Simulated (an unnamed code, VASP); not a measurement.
# Be12V in two plane-wave programs

Aim: how closely do two programs agree when they are given the same cell, functional and k mesh? The cell is taken from a series of runs on this material, whose earlier steps may have relaxed, scaled, displaced or heated it; both programs get it as it stands.

Main program and level: unnamed code; plane waves, with VASP 6.6.1 beside it; BLYP.

## (1) The structure

It takes space group I4/mmm (No. 139, tetragonal). The conventional cell has a = 7.220 Å, b = 7.220 Å, c = 4.145 Å, α = 90.00°, β = 90.00°, γ = 90.00°. Nearest to Be lie 10 Be at 2.10 to 2.35 Å and 2 V at 2.58 Å. Be has 9 Be at 2.19 to 2.35 Å and 1 V at 2.52 Å nearest. Nearest to Be lie 10 Be at 2.07 to 2.20 Å and 2 V at 2.76 Å. Nearest to V lie 20 Be at 2.52 to 2.76 Å. Farther neighbours are not listed.

## (2) the unnamed code: relaxation of cell and atoms, BLYP

The unnamed code runs on its default PAW (the set named soft_2) files.

The relaxed volume is the usual yardstick between codes: in a stiff, nearly cubic crystal its relative difference is about their pressure difference at one cell divided by the bulk modulus.

input.yaml reads:

```yaml
crystal:
  lattice:
    - [-3.6101927645, 3.6101927645, 2.072630097]
    - [3.6101927645, -3.6101927645, 2.072630097]
    - [3.6101927645, 3.6101927645, -2.072630097]
  atoms:
    - { symbol: Be, position: [0.28780013, 0.5, 0.78780013] }
    - { symbol: Be, position: [0.0, 0.65151401, 0.65151401] }
    - { symbol: Be, position: [0.34848599, 0.0, 0.34848599] }
    - { symbol: Be, position: [0.65151401, 0.0, 0.65151401] }
    - { symbol: Be, position: [0.5, 0.28780013, 0.78780013] }
    - { symbol: Be, position: [0.0, 0.5, 0.0] }
    - { symbol: Be, position: [0.71219987, 0.5, 0.21219987] }
    - { symbol: Be, position: [0.0, 0.34848599, 0.34848599] }
    - { symbol: Be, position: [0.5, 0.71219987, 0.21219987] }
    - { symbol: Be, position: [0.5, 0.5, 0.5] }
    - { symbol: Be, position: [0.0, 0.0, 0.5] }
    - { symbol: Be, position: [0.5, 0.0, 0.0] }
    - { symbol: V, position: [0.0, 0.0, 0.0], spin: 2.0 }
kpoints:
  mp_grid: { grid: [8, 8, 8] }
hamiltonian:
  xc: blyp
scf:
  occupations: { method: gaussian, width: 0.1 }
output:
  forces: true
  stress: true
  eigenvalues: true
  populations: true
magnetization:
  spin_polarized: true
relax:
  adjacent_minimum: "off"
  f_tol: 0.005
  max_steps: 60
  cell: { stress_tol: 0.03 }
```

Run with:

```bash
dft run input.yaml --threads 4 --pin off --max-ram 16384MiB --backend cpu --events-out ev --progress --plain --runs-dir out
```

Numbers of over 12 decimals in the logs are rounded to 6 here.

Log:

```text
Engine: dft, aarch64-unknown-linux-gnu
Pseudopotentials: kind: paw
Pseudopotential: Be, paw, valence charge 2, recommended cutoff 420 eV (normal), Be.paw
Pseudopotential: V, paw, valence charge 13, recommended cutoff 420 eV (normal), V.paw
Functional definition: BLYP
  parameter beta = 0.0042
  parameter a = 0.04918
  parameter b = 0.132
  parameter c = 0.2533
  parameter d = 0.349
  exchange = b88_x(beta = beta)
  correlation = lyp_c(a = a, b = b, c = c, d = d)
Crystal: 13 atoms, lattice volume = 108.054 Å³
Basis set: ecut = 420 eV, 2095 PW (Γ), exchange–correlation on 80×80×80 points (8 copies of the dense FFT grid, shifted against one another)
Bands: 33, of which v1, the nominal top of the filled ones, is band 19 counted from 1 (18 counted from 0)
Symmetry: 16 space group operations
Space group: I4/mmm (ITA 139), of the structure as read, at distance tolerance 4.8e-5 Å
Magnetic group: BNS 139.531 (UNI 1191), of the structure as read, at distance tolerance 4.8e-5 Å
k-points: 59 of 512
Non-local potential: Be, projectors of the file, l = 0: 2, l = 1: 2, l = 2: 1
Non-local potential: V, projectors of the file, l = 0: 3, l = 1: 2, l = 2: 3, l = 3: 1
PAW form: soft (Blöchl's): semilocal exchange-correlation on the pseudo side does not see the compensation charge
PAW frozen core: Be, regenerated for the run's functional, and the local potential with it (the file was generated under x = pbe(κ = 0.804, μ = 0.219515), c = pbe(β = 0.066725))
PAW frozen core: V, regenerated for the run's functional, and the local potential with it (the file was generated under x = pbe(κ = 0.804, μ = 0.219515), c = pbe(β = 0.066725))
PAW one-centre angular grid: Be, 110 points (default); XC on 64 Gauss nodes
PAW one-centre angular grid: V, 590 points (default); XC on 64 Gauss nodes
Initial density: superposition of atomic densities (chi_scale 0.1, normalization cell)
Starting moments: Σ|m| = 2 μB on 1 of 13 sites
Initial wavefunctions: pseudopotential atomic-orbital guess
Functional: x = b88, c = lyp
SCF iter   1: F=—  HF=-4036.634113 eV  |F-HF|=—  |Δ(HF+E_count)|=         —  Δρ=5.35e-2 (↑5.35e-2 ↓1.61e-2)  dr2=8.17e0  dr2_m=5.63e-1  M=0.885 μB ∫|m|=1.493 μB  β_m=0.30  ethr=3.10e-3  ⟨swp⟩=8.0  Hψ=23097  notcnv=0  defer=58
Mixer restart at iter 1: flushing history
preconditioner: auto → Kerker (q_TF=auto, 2.282 Å⁻¹)  [metal: Δε(μ)=0.012 eV  Ē_g=8.600 eV  σ=0.100 eV  W_gap=0.07  n_scr=16 (ndim 8)  ℏωp=19.2 eV  f_vac=0.000  D(μ)=2.49/eV (n_scr^D=16)]
spin=Collinear: Kerker preconditioning applied to the charge; magnetization (m = ρ↑ − ρ↓) channel mixes plain (no charge-response kernel on spin).
SCF iter   2: F=—  HF=-4034.922590 eV  |F-HF|=—  |Δ(HF+E_count)|=    1.71e0  Δρ=2.64e-2 (↑2.64e-2 ↓1.28e-2)  dr2=2.35e0  dr2_m=2.07e-1  M=0.904 μB ∫|m|=1.525 μB  β_m=0.44  ethr=3.10e-3  ⟨swp⟩=2.1  Hψ=7661  notcnv=0  defer=916
SCF iter   3: F=—  HF=-4034.363511 eV  |F-HF|=—  |Δ(HF+E_count)|=   5.59e-1  Δρ=1.38e-2 (↑6.49e-3 ↓1.38e-2)  dr2=4.31e-1  dr2_m=4.29e-2  M=0.843 μB ∫|m|=1.431 μB  β_m=0.72  ethr=3.10e-3  ⟨swp⟩=2.7  Hψ=6161  notcnv=0  defer=969
SCF iter   4: F=—  HF=-4034.785869 eV  |F-HF|=—  |Δ(HF+E_count)|=   4.22e-1  Δρ=5.52e-3 (↑5.52e-3 ↓4.59e-3)  dr2=3.49e-2  dr2_m=2.20e-2  M=0.664 μB ∫|m|=1.132 μB  β_m=0.86  ethr=1.17e-3  ⟨swp⟩=2.3  Hψ=7596  notcnv=0  defer=963
SCF iter   5: F=—  HF=-4034.833505 eV  |F-HF|=—  |Δ(HF+E_count)|=         —  Δρ=8.36e-3 (↑8.36e-3 ↓7.72e-3)  dr2=1.58e-3  dr2_m=6.38e-2  M=0.483 μB ∫|m|=0.687 μB  β_m=0.86  ethr=9.44e-5  ⟨swp⟩=2.4  Hψ=6792  notcnv=0  defer=959
Mixer restart at iter 5: flushing history
SCF iter   6: F=—  HF=-4034.826241 eV  |F-HF|=—  |Δ(HF+E_count)|=   7.26e-3  Δρ=2.99e-3 (↑2.99e-3 ↓2.73e-3)  dr2=2.65e-4  dr2_m=8.06e-3  M=0.456 μB ∫|m|=0.592 μB  β_m=0.93  ethr=4.27e-6  ⟨swp⟩=2.0  Hψ=5989  notcnv=0  defer=960
SCF iter   7: F=—  HF=-4034.825929 eV  |F-HF|=—  |Δ(HF+E_count)|=   3.12e-4  Δρ=7.76e-4 (↑7.76e-4 ↓7.20e-4)  dr2=2.00e-5  dr2_m=5.46e-4  M=0.435 μB ∫|m|=0.531 μB  β_m=0.97  ethr=7.17e-7  ⟨swp⟩=2.0  Hψ=5859  notcnv=0  defer=960
SCF iter   8: F=—  HF=-4034.825894 eV  |F-HF|=—  |Δ(HF+E_count)|=   3.57e-5  Δρ=1.42e-4 (↑1.14e-4 ↓1.42e-4)  dr2=1.08e-4  dr2_m=4.97e-7  M=0.428 μB ∫|m|=0.513 μB  β_m=0.98  ethr=5.40e-8  ⟨swp⟩=2.0  Hψ=6109  notcnv=0  defer=960
[...]
SCF iter  10: F=—  HF=-4034.825894 eV  |F-HF|=—  |Δ(HF+E_count)|=   2.77e-6  Δρ=3.87e-5 (↑3.41e-5 ↓3.87e-5)  dr2=2.17e-7  dr2_m=1.25e-6  M=0.427 μB ∫|m|=0.512 μB  β_m=1.00  ethr=4.15e-8  ⟨swp⟩=1.8  Hψ=4274  notcnv=0  defer=960
[...]
iter 1 solved again at ethr=1.20e-7 eV; its pass at ethr=3.10e-3 eV (dr2=4.45e-5 eV) is discarded
SCF iter   1: F=—  HF=-4034.827828 eV  |F-HF|=—  |Δ(HF+E_count)|=         —  Δρ=9.69e-6 (↑9.69e-6 ↓8.01e-6)  dr2=2.33e-8  dr2_m=8.87e-10  M=0.433 μB ∫|m|=0.519 μB  β_m=0.65  ethr=1.20e-7  ⟨swp⟩=2.8  Hψ=32223  notcnv=0
preconditioner: auto → Kerker (q_TF=auto, 2.145 Å⁻¹)  [metal: Δε(μ)=0.010 eV  Ē_g=8.229 eV  σ=0.100 eV  W_gap=0.05  n_scr=16 (ndim 8)  ℏωp=19.2 eV  f_vac=0.000  D(μ)=2.44/eV (n_scr^D=16)]
spin=Collinear: Kerker preconditioning applied to the charge; magnetization (m = ρ↑ − ρ↓) channel mixes plain (no charge-response kernel on spin).
[...]
SCF iter   7: F=—  HF=-4034.827832 eV  |F-HF|=—  |Δ(HF+E_count)|=  6.59e-11  Δρ=1.74e-8 (↑1.61e-8 ↓1.74e-8)  dr2=7.85e-14  dr2_m=2.26e-13  M=0.433 μB ∫|m|=0.519 μB  β_m=0.93  ethr=1.00e-12  ⟨swp⟩=2.6  Hψ=5431  notcnv=0
SCF iter   8: F=-4034.827832 eV  HF=-4034.827832 eV  |F-HF|=7.28e-12  |Δ(HF+E_count)|=  2.73e-12  Δρ=3.58e-8 (↑3.58e-8 ↓2.19e-8)  dr2=6.61e-12  dr2_m=5.77e-14  M=0.433 μB ∫|m|=0.519 μB  ethr=1.00e-12  ⟨swp⟩=1.4  Hψ=8452  notcnv=0
SCF 4 converged in 8 iterations: F = -4034.827832 eV  dr2 = 6.61e-12
relax step   4: F+E_penalty+E_count = -4034.82783209 eV  Δ(F+E_penalty+E_count) = -1.479e-4 eV  max|allowed force component| = 3.394e-4 eV/Å  Δτ_max = 0.0000 Å  P = -0.004 GPa  Ω = 108.634 Å³  stress off target by 2.70e-2 GPa  SCF on the basis re-selected at this cell (its energy is not comparable with the rows above)  (8 SCF iters)
basis re-selected at this cell: Δ(F+E_penalty+E_count) = -1.479e-4 eV, ΔP = +0.003 GPa vs the last step (what re-selecting the basis moved, of the pressure what is left beyond the Pulay correction that the steps carried, after the strain that the cell walked since its last selection, with what the two solves' SCF thresholds leave and, on support functions, any second-order correction that the steps lacked; it is no m [...]
SCF converged after 8 iterations
Magnetization: 0.4333 μB (18.7167 up, 18.2833 down)
Absolute magnetization: 0.5203 μB (∫|ρ↑−ρ↓|, with the PAW one-centre terms)
Spin contamination: 0.0209 ħ² per cell (⟨S²⟩ above its minimum at these occupations)
Per-site moments (μB) at R_I (Å): [(3.4853753046078504e-5, 0.867052), (-0.00174923, 0.905491), (-0.00174923, 0.905491), (-0.00174923, 0.905491), (3.485375304610283e-5, 0.867052), (-0.00137652, 0.857364), (3.485375304607363e-5, 0.867052), (-0.00174923, 0.905491), (3.4853753046081214e-5, 0.867052), (-0.00137652, 0.857364), (-0.00137652, 0.857364), (-0.00137652, 0.857364), (0.374251, 1.038356)]
Free energy (F): -4034.827832 eV
Harris-Foulkes:  -4034.827832 eV  (|F-HF|=7.28e-12)
Internal energy: -4034.815608 eV  (E = F + TS)
E sigma→0 (E₀):  -4034.821720 eV
Entropy (-TS):   -0.012224 eV (-0.940 meV/atom)
Fermi energy:    9.009900 eV
--- Per-component energies (eV) ---
  E_band       = -137.694470
  E_kinetic    = 589.799152
  E_local      = -1646.947154  (includes V_loc(G=0)·N_el)
  E_nonlocal   = 13.132137
  E_hartree    = 761.672406
  E_xc         = -355.546753
  E_vxc        = -399.481553  (∫ρ·V_xc dr)
  E_paw        = -1849.696135  (= ΣΔE_a)
  E_vpaw       = -217.541986  (= ΣTr[D̂ρ^β])
  E_aug_tail   = 0.000261  (compensation charges beyond the density's cutoff)
  E_ewald      = -1547.244506
  E_core_change = 0.014984  (= ΣΔE_core)
  E_smearing   = -0.012224  (= −TS)
  E_closure    = 0.000000  (closes the sum)
  Σ components = -4034.827832   (vs F -4034.827832, Δ=0.00e0)
--- Forces (eV/Å), atoms counted from 1 ---
  atom   1  Be     0.00000000    -0.00011570     0.00000000
  atom   2  Be    -0.00033945     0.00000000     0.00000000
  atom   3  Be    -0.00000000     0.00033945     0.00000000
  atom   4  Be     0.00000000    -0.00033945    -0.00000000
  atom   5  Be    -0.00011570     0.00000000     0.00000000
  atom   6  Be     0.00000000     0.00000000     0.00000000
  atom   7  Be    -0.00000000     0.00011570    -0.00000000
  atom   8  Be     0.00033945    -0.00000000    -0.00000000
  atom   9  Be     0.00011570     0.00000000    -0.00000000
  atom  10  Be    -0.00000000    -0.00000000     0.00000000
  atom  11  Be    -0.00000000    -0.00000000    -0.00000000
  atom  12  Be     0.00000000    -0.00000000    -0.00000000
  atom  13  V     -0.00000000     0.00000000     0.00000000
  max |Σ_I F_I| component: 3.47e-18 eV/Å
--- Stress (GPa, compression-positive) ---
       -0.019268      -0.000000      -0.000000
       -0.000000      -0.019268      -0.000000
       -0.000000       0.000000       0.027008
  P = ⅓ Tr σ = -0.0038 GPa (-0.038 kbar)
--- Band table (eV; the first three rows and the last of 118) ---
  k-point 0 ↑: bands = [... 15 lower, 6.7387, 6.8988, 7.0534, 7.5740, 9.0182, 9.8313, 10.9992, 10.9992, ... 10 higher]
  k-point 1 ↑: bands = [... 15 lower, 7.0862, 7.1793, 7.4441, 7.5602, 9.0864, 9.8716, 10.8914, 11.1616, ... 10 higher]
  k-point 2 ↑: bands = [... 15 lower, 7.5310, 7.6549, 7.7357, 8.0404, 9.2831, 9.8789, 10.5581, 11.6165, ... 10 higher]
  k-point 58 ↓: bands = [... 15 lower, 7.5857, 7.6192, 9.9911, 9.9911, 10.7943, 10.7943, 11.5486, 11.8472, ... 10 higher]
--- Relaxed structure (3 steps of the walk, 3 accepted, 1 SCFs on fresh bases) ---
  F+E_penalty+E_count = -4034.82783209 eV   max|allowed force component| = 3.394e-4 eV/Å   (the final SCF, on the basis selected at the relaxed cell)
  cell:  # Å, volume = 108.6345 Å³
    - [-3.614791, 3.614791, 2.078459]
    - [3.614791, -3.614791, 2.078459]
    - [3.614791, 3.614791, -2.078459]
  atoms:
    - { symbol: Be, position: [0.286984, 0.500000, 0.786984] }
    - { symbol: Be, position: [0, 0.651816, 0.651816] }
    - { symbol: Be, position: [0.348184, 0, 0.348184] }
    - { symbol: Be, position: [0.651816, 0, 0.651816] }
    - { symbol: Be, position: [0.500000, 0.286984, 0.786984] }
    - { symbol: Be, position: [2.7755575615628914e-17, 0.5, 0.0] }
    - { symbol: Be, position: [0.713016, 0.500000, 0.213016] }
    - { symbol: Be, position: [0, 0.348184, 0.348184] }
    - { symbol: Be, position: [0.500000, 0.713016, 0.213016] }
    - { symbol: Be, position: [0.5, 0.5, 0.500000] }
    - { symbol: Be, position: [-2.7755575615628914e-17, -2.7755575615628914e-17, 0.500000] }
    - { symbol: Be, position: [0.5, 2.7755575615628914e-17, 0.0] }
    - { symbol: V, position: [0, 0, 0] }
--- Löwdin populations: 13 sites ---
  site symbol       q [e]    m [muB]
     0     Be      1.2259    -0.0027
     1     Be      1.2274    -0.0017
     2     Be      1.2274    -0.0017
     3     Be      1.2274    -0.0017
     4     Be      1.2259    -0.0027
     5     Be      1.2563    -0.0027
     6     Be      1.2259    -0.0027
     7     Be      1.2274    -0.0017
     8     Be      1.2259    -0.0027
     9     Be      1.2563    -0.0027
    10     Be      1.2563    -0.0027
    11     Be      1.2563    -0.0027
    12      V     13.7352     0.4792
  spilling = 0.227744 (of n_electrons = 37.000000)
```

Wall time 46 s (4 threads of Arm Neoverse V1, shared host); peak memory 0.72 GiB.

[end of part 1 of 2]

[Lines on the potential files, build, host, timing and source positions are cut from VASP's logs without a mark.]

[Logs are printed without paths, hosts, clocks, repeated set-up lines and the standing remarks that a program may print on its own settings, such as how far it seeks lower states.]

[Hosts, paths, dates, database ids (printed as entryN), source tags and the programs' standing remarks are cut or masked in the printed files.]

[VASP runs that did not converge can be left out without a line of their own.]
